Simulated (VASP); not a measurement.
# BiSb (R3m) in VASP: notebook, part 2 of 3

VASP 6.6.1. Earlier steps stand in the parts before.

### Step 3. Single point, r2SCAN+D4

This run uses another cell than the first one, of 32.31 Å³/atom.

Input file POSCAR:

```
BiSb
1.0
    2.1859921655      1.2620825811      3.9031857204
   -2.1859921655      1.2620825811      3.9031857204
    0.0000000000     -2.5241661440      3.9031857204
Sb Bi
1 1
Direct
    0.7680310000      0.7680310000      0.7680310000
    0.2319670000      0.2319670000      0.2319670000
```

Input file INCAR.step1:

```
SYSTEM = BiSb
ALGO = Normal
EDIFF = 1E-5
ENCUT = 550
GGA = PE
GGA_COMPAT = .FALSE.
ISMEAR = 0
LASPH = .TRUE.
LCHARG = .FALSE.
LREAL = .FALSE.
LWAVE = .TRUE.
NBANDS = 17
NELM = 120
PREC = Accurate
SIGMA = 0.01
```

Input file INCAR.step2:

```
SYSTEM = BiSb
ALGO = Normal
EDIFF = 1E-6
ENCUT = 550
GGA_COMPAT = .FALSE.
ISIF = 2
ISMEAR = 0
ISTART = 1
IVDW = 13
LASPH = .TRUE.
LCHARG = .FALSE.
LMIXTAU = .TRUE.
LREAL = .FALSE.
LWAVE = .FALSE.
METAGGA = R2SCAN
NBANDS = 17
NELM = 120
PREC = Accurate
SIGMA = 0.01
VDW_A1 = 0.51559235
VDW_A2 = 5.77342911
VDW_S6 = 1.0
VDW_S8 = 0.6018749
```

Input file KPOINTS:

```
k-points
0
G
  5 5 5
  0 0 0
```

Potentials or basis: VASP PAW PBE potentials, release 64 (Sb, Bi_d).

Run with:

```console
$ cat potpaw_PBE.64/Sb/POTCAR potpaw_PBE.64/Bi_d/POTCAR > POTCAR
$ cp INCAR.step1 INCAR
$ mpirun -np 1 vasp_std > vasp.out
$ cp INCAR.step2 INCAR
$ mpirun -np 1 vasp_std > vasp.out
```

OUTCAR:

```text
SYSTEM = BiSb
   EDIFF = 1E-6
   ENCUT = 550
   ISIF = 2
   ISMEAR = 0
   ISTART = 1
   IVDW = 13
   LASPH = .TRUE.
   LREAL = .FALSE.
   METAGGA = R2SCAN
   NELM = 120
   PREC = Accurate

 ion  position               nearest neighbor table
   1  0.768  0.768  0.768-   2 2.95   2 2.95   2 2.95   2 3.47   2 3.47   2 3.47
   2  0.232  0.232  0.232-   1 2.95   1 2.95   1 2.95   1 3.47   1 3.47   1 3.47

  LATTYP: Found a trigonal (rhomboedric) cell.
 ALAT       =     4.6482548292
 COS(alpha) =     0.5576690383

  Lattice vectors:

 A1 = (   2.1859921655,   1.2620825811,   3.9031857204)
 A2 = (  -2.1859921655,   1.2620825811,   3.9031857204)
 A3 = (   0.0000000000,  -2.5241661440,   3.9031857204)

Analysis of symmetry for initial positions (statically):
=====================================================================
 Subroutine PRICEL returns:
 Original cell was already a primitive cell.

 Routine SETGRP: Setting up the symmetry group for a
 trigonal (rhombohedral) supercell.

 Subroutine GETGRP returns: Found  6 space group operations
 (whereof  6 operations were pure point group operations)
 out of a pool of 12 trial point group operations.

The static configuration has the point symmetry C_3v.

Analysis of symmetry for dynamics (positions and initial velocities):
=====================================================================
 Subroutine PRICEL returns:
 Original cell was already a primitive cell.

 Routine SETGRP: Setting up the symmetry group for a
 trigonal (rhombohedral) supercell.

 Subroutine GETGRP returns: Found  6 space group operations
 (whereof  6 operations were pure point group operations)
 out of a pool of 12 trial point group operations.

The dynamic configuration has the point symmetry C_3v.

 Subroutine INISYM returns: Found  6 space group operations
 (whereof  6 operations are pure point group operations),
 and found     1 'primitive' translations

----------------------------------------------------------------------------------------
[... 106 lines left out ...]
     AMIX     =   0.40;   BMIX     =  1.00
     AMIX_MAG =   1.60;   BMIX_MAG =  1.00
  volume/ion in A,a.u.               =      32.31       218.01
  Fermi-wavevector in a.u.,A,eV,Ry     =   1.107429  2.092737 16.686168  1.226399
  Thomas-Fermi vector in A             =   2.243943
   LORBIT       =      0    0 simple, 1 ext, 2 COOP (PROOUT), +10 PAW based schemes
   METAGGA = R2SCAN    functional components
   LHFCALC =     F    Hartree Fock is set to
   AEXX    =    0.0000 exact exchange contribution
   IVDW    =    13    specifies the selected vdW correction
   LEPSILON=     F    determine dielectric tensor
   LRPA    =     F    only Hartree local field effects (RPA)
 non-spin polarized calculation
 Gauss-broadening in eV      SIGMA  =   0.01
  energy-cutoff  :      550.00
  volume of cell :       64.61
 maximum number of plane-waves:      1911
   NGX = 17   NGY = 17   NGZ = 17

 number of electron      20.0000001 magnetization

 Free energy of the ion-electron system (eV)
  ---------------------------------------------------
  ext. energy  EPLUGINS =         0.00000000
  ---------------------------------------------------
  free energy    TOTEN  =       -84.23256718 eV

  energy without entropy =      -84.23256718  energy(sigma->0) =      -84.23256718

 E-fermi :   6.8634     XC(G=0): -10.1560

 val. band max:        6.7961973689   @ k =   0.4000   0.2000   0.2000
 cond. band min:       7.2127216590   @ k =   0.4000  -0.0000   0.0000
 fundamental gap:      0.4165242902
 Fermi energy:         6.8634198793

 k-point     1 :       0.0000    0.0000    0.0000
  band No.  band energies     occupation
      1     -16.8827      2.00000
      2     -16.8827      2.00000
      3     -16.8577      2.00000
      4     -16.8571      2.00000
      5     -16.8571      2.00000
      6      -6.8603      2.00000
[... 357 lines left out ...]
      4     -16.8506      2.00000
      5     -16.8503      2.00000
      6      -5.3573      2.00000
[... 9 lines left out ...]
     16      14.9461      0.00000
     17      17.3213      0.00000

------------------------ aborting loop because EDIFF is reached ----------------------------------------

  DFT-D4 for vdW energy calculation

  Edisp (eV):   -0.33126

  FORCE on cell =-STRESS in cart. coord.  units (eV):
  Direction    XX          YY          ZZ          XY          YZ          ZX
  --------------------------------------------------------------------------------------
  -------------------------------------------------------------------------------------
  Total       1.02076     1.02076     0.49926     0.00000    -0.00000     0.00000
  in kB      25.31212    25.31211    12.38033     0.00000    -0.00000     0.00000
  external pressure =       21.00 kB  Pullay stress =        0.00 kB

 VOLUME and BASIS-vectors are now :
 -----------------------------------------------------------------------------
  energy-cutoff  :      550.00
  volume of cell :       64.61
      direct lattice vectors                 reciprocal lattice vectors
     2.185992166  1.262082581  3.903185720     0.228729091  0.132056829  0.085400337
    -2.185992166  1.262082581  3.903185720    -0.228729091  0.132056829  0.085400337
     0.000000000 -2.524166144  3.903185720     0.000000000 -0.264113658  0.085400304

 POSITION                                       TOTAL-FORCE (eV/Angst)
 -----------------------------------------------------------------------------------
      0.00000     -0.00000      8.99330         0.000000      0.000000     -0.169435
      0.00000     -0.00000      2.71623         0.000000     -0.000000      0.169435
 -----------------------------------------------------------------------------------
    total drift:                                0.000000      0.000006     -0.001215

  FREE ENERGIE OF THE ION-ELECTRON SYSTEM (eV)
  ---------------------------------------------------
  free  energy   TOTEN  =       -84.5638226547 eV

  energy  without entropy=      -84.5638226547  energy(sigma->0) =      -84.56382265
```

OUTCAR.step1:

```text
SYSTEM = BiSb
   EDIFF = 1E-5
   ENCUT = 550
   GGA = PE
   ISMEAR = 0
   LASPH = .TRUE.
   LREAL = .FALSE.
[... 593 lines left out ...]
      0.00000     -0.00000      8.99330         0.000000      0.000000     -0.338200
      0.00000     -0.00000      2.71623         0.000000     -0.000000      0.338200
 -----------------------------------------------------------------------------------
    total drift:                                0.000000      0.000006     -0.000082

  FREE ENERGIE OF THE ION-ELECTRON SYSTEM (eV)
  ---------------------------------------------------
  free  energy   TOTEN  =        -8.0328116221 eV

  energy  without entropy=       -8.0328116221  energy(sigma->0) =       -8.03281162
```

OSZICAR.step1:

```text
N       E                     dE             d eps       ncg     rms          rms(c)
DAV:   1     0.156545875066E+03    0.15655E+03   -0.99489E+03   646   0.120E+03
DAV:   2     0.304999719062E+01   -0.15350E+03   -0.15006E+03   704   0.314E+02
DAV:   3    -0.777206134662E+01   -0.10822E+02   -0.10776E+02   817   0.898E+01
DAV:   4    -0.804824973719E+01   -0.27619E+00   -0.27609E+00   772   0.159E+01
DAV:   5    -0.805817229893E+01   -0.99226E-02   -0.99222E-02   911   0.262E+00    0.223E+00
DAV:   6    -0.803306599857E+01    0.25106E-01   -0.75843E-02   860   0.191E+00    0.129E+00
DAV:   7    -0.803245594030E+01    0.61006E-03   -0.19819E-02   758   0.848E-01    0.536E-01
DAV:   8    -0.803280244092E+01   -0.34650E-03   -0.29874E-03   753   0.375E-01    0.390E-02
DAV:   9    -0.803279810933E+01    0.43316E-05   -0.25062E-04   808   0.103E-01    0.192E-02
DAV:  10    -0.803281079873E+01   -0.12689E-04   -0.39263E-05   719   0.415E-02    0.382E-03
DAV:  11    -0.803281162205E+01   -0.82332E-06   -0.41872E-06   401   0.162E-02
   1 F= -.80328116E+01 E0= -.80328116E+01  d E =-.298853E-27
```

Wall time 2 min (1 thread of Intel Xeon 8259CL, shared host); peak memory 0.23 GiB.

What came out:

| Item | Value |
| --- | --- |
| Free energy | -84.5638 eV |
| Pressure | 2.1 GPa |
| Largest force | 0.169 eV/Å |
| Band gap on the k mesh | 0.42 eV (least direct gap 0.76 eV) |
| Dispersion energy per atom | -0.166 eV |

Forces on the atoms (eV/Å):
```
Sb   0.000  0.000 -0.169
Bi   0.000  0.000  0.169
```

Levels at points of the mesh, in eV from the valence-band top:
| k point | band 8 | band 9 | band 10 | band 11 | band 12 | band 13 |
| --- | --- | --- | --- | --- | --- | --- |
| (0.00, 0.00, 0.00) | -2.00 | -1.57 | -1.57 | 2.34 | 3.02 | 3.02 |

Caveat: the PAW data sets were made with another functional, which shifts forces and pressure a little; spin-orbit coupling is left out, which moves the levels of the heavy elements; an odd mesh through Γ misses points on the zone boundary, where band edges can lie.

### Step 4. Single point, r2SCAN+D4

This run uses another cell than the first one, of 33.22 Å³/atom.

Input file POSCAR:

```
BiSb
1.0
    2.2063281441      1.2738235584      3.9394965099
   -2.2063281441      1.2738235584      3.9394965099
    0.0000000000     -2.5476481077      3.9394965099
Sb Bi
1 1
Direct
    0.7680310000      0.7680310000      0.7680310000
    0.2319670000      0.2319670000      0.2319670000
```

Input file INCAR.step1:

```
ALGO = Normal
EDIFF = 1E-5
ENCUT = 550
GGA = PE
GGA_COMPAT = F
ISMEAR = 0
LASPH = T
LCHARG = F
LREAL = F
LWAVE = T
NBANDS = 17
NELM = 120
PREC = Accurate
SIGMA = 0.01
```

Input file INCAR.step2:

```
ALGO = Normal
EDIFF = 1E-6
ENCUT = 550
GGA_COMPAT = F
ISIF = 2
ISMEAR = 0
ISTART = 1
IVDW = 13
LASPH = T
LCHARG = T
LELF = T
LMIXTAU = T
LREAL = F
LVHAR = T
LWAVE = F
METAGGA = R2SCAN
NBANDS = 17
NELM = 120
PREC = Accurate
SIGMA = 0.01
VDW_A1 = 0.51559235
VDW_A2 = 5.77342911
VDW_S6 = 1.0
VDW_S8 = 0.6018749
```

Input file KPOINTS:

```
k-points
0
Gamma
  5 5 5
```

Run with:

```console
$ cat potpaw_PBE.64/Sb/POTCAR potpaw_PBE.64/Bi_d/POTCAR > POTCAR
$ cp INCAR.step1 INCAR
$ mpirun -np 1 vasp_std > vasp.out
$ cp INCAR.step2 INCAR
$ mpirun -np 1 vasp_std > vasp.out
```

Wall time 2.2 min (1 thread of Intel Xeon 8259CL, shared host); peak memory 0.22 GiB.

Results (log left out):

* Free energy: -84.5786 eV
* Pressure: 0.5 GPa
* Largest force: 0.015 eV/Å
* Band gap on the k mesh: 0.42 eV (least direct gap 0.70 eV)
* Dispersion energy per atom: -0.161 eV

Forces on the atoms (eV/Å):
```
Sb   0.000  0.000 -0.015
Bi   0.000  0.000  0.015
```

Stress tensor (GPa, compression positive):
```
 0.77  0.00  0.00
 0.00  0.77  0.00
 0.00  0.00 -0.13
```

Levels at points of the mesh, in eV from the valence-band top:
```
           k point  band 6  band 7  band 8  band 9  band 10  band 11  band 12  band 13  band 14  band 15
(0.00, 0.00, 0.00)  -13.44   -6.16   -1.91   -1.51    -1.51     2.33     2.98     2.98     6.04     6.06
```

Caveat: the PAW data sets were made with another functional, which shifts forces and pressure a little; spin-orbit coupling is left out, which moves the levels of the heavy elements; an odd mesh through Γ misses points on the zone boundary, where band edges can lie.

### Step 5. Single point, r2SCAN+D4

This run uses another cell than the first one, of 34.13 Å³/atom.

Input file POSCAR:

```
BiSb
1.0
    2.2262960000      1.2853520000      3.9751500000
   -2.2262960000      1.2853520000      3.9751500000
    0.0000000000     -2.5707050000      3.9751500000
Sb Bi
1 1
Direct
    0.7680310000      0.7680310000      0.7680310000
    0.2319670000      0.2319670000      0.2319670000
```

Input file INCAR.step1:

```
PREC = Accurate ; ENCUT = 550
ISMEAR = 0 ; SIGMA = 0.01
LREAL = F ; LASPH = T
NELM = 120 ; NBANDS = 17
GGA = PE ; ALGO = Normal
EDIFF = 1E-5 ; LWAVE = T
LCHARG = F ; GGA_COMPAT = F
```

Input file INCAR.step2:

```
PREC = Accurate ; ENCUT = 550
EDIFF = 1E-6 ; ISMEAR = 0
SIGMA = 0.01 ; LREAL = F
LASPH = T ; NELM = 120
ALGO = Normal ; ISIF = 2
LWAVE = F ; LCHARG = F
METAGGA = R2SCAN ; LMIXTAU = T
IVDW = 13 ; VDW_S6 = 1.0
VDW_S8 = 0.6018749 ; VDW_A1 = 0.51559235
VDW_A2 = 5.77342911 ; NBANDS = 17
ISTART = 1 ; GGA_COMPAT = F
```

Input file KPOINTS:

```
Automatic mesh
0
Gamma
  5 5 5
```

Run with:

```console
$ cat potpaw_PBE.64/Sb/POTCAR potpaw_PBE.64/Bi_d/POTCAR > POTCAR
$ cp INCAR.step1 INCAR
$ mpirun -np 1 vasp_std > vasp.out
$ cp INCAR.step2 INCAR
$ mpirun -np 1 vasp_std > vasp.out
```

It took 2.1 min on 1 thread of Intel Xeon 8259CL, shared host; peak memory 0.23 GiB.

The run converged. Its results:

```yaml
Free_energy: -84.5762 eV
Pressure: -0.9 GPa
Largest_force: 0.125 eV/Å
Band_gap_on_the_k_mesh: 0.41 eV (least direct gap 0.66 eV)
Dispersion_energy_per_atom: -0.158 eV
```

Forces on the atoms (eV/Å):
```
Sb   0.000  0.000  0.125
Bi   0.000  0.000 -0.125
```

Stress tensor (GPa, compression positive):
```
-0.75  0.00  0.00
 0.00 -0.75  0.00
 0.00  0.00 -1.30
```

Levels at points of the mesh, in eV from the valence-band top:
```
           k point  band 8  band 9  band 10  band 11  band 12  band 13
(0.00, 0.00, 0.00)   -1.83   -1.45    -1.45     2.31     2.93     2.93
```

Caveat: the PAW data sets were made with another functional, which shifts forces and pressure a little; spin-orbit coupling is left out, which moves the levels of the heavy elements; an odd mesh through Γ misses points on the zone boundary, where band edges can lie.

(Part 2 of 3 ends here.)
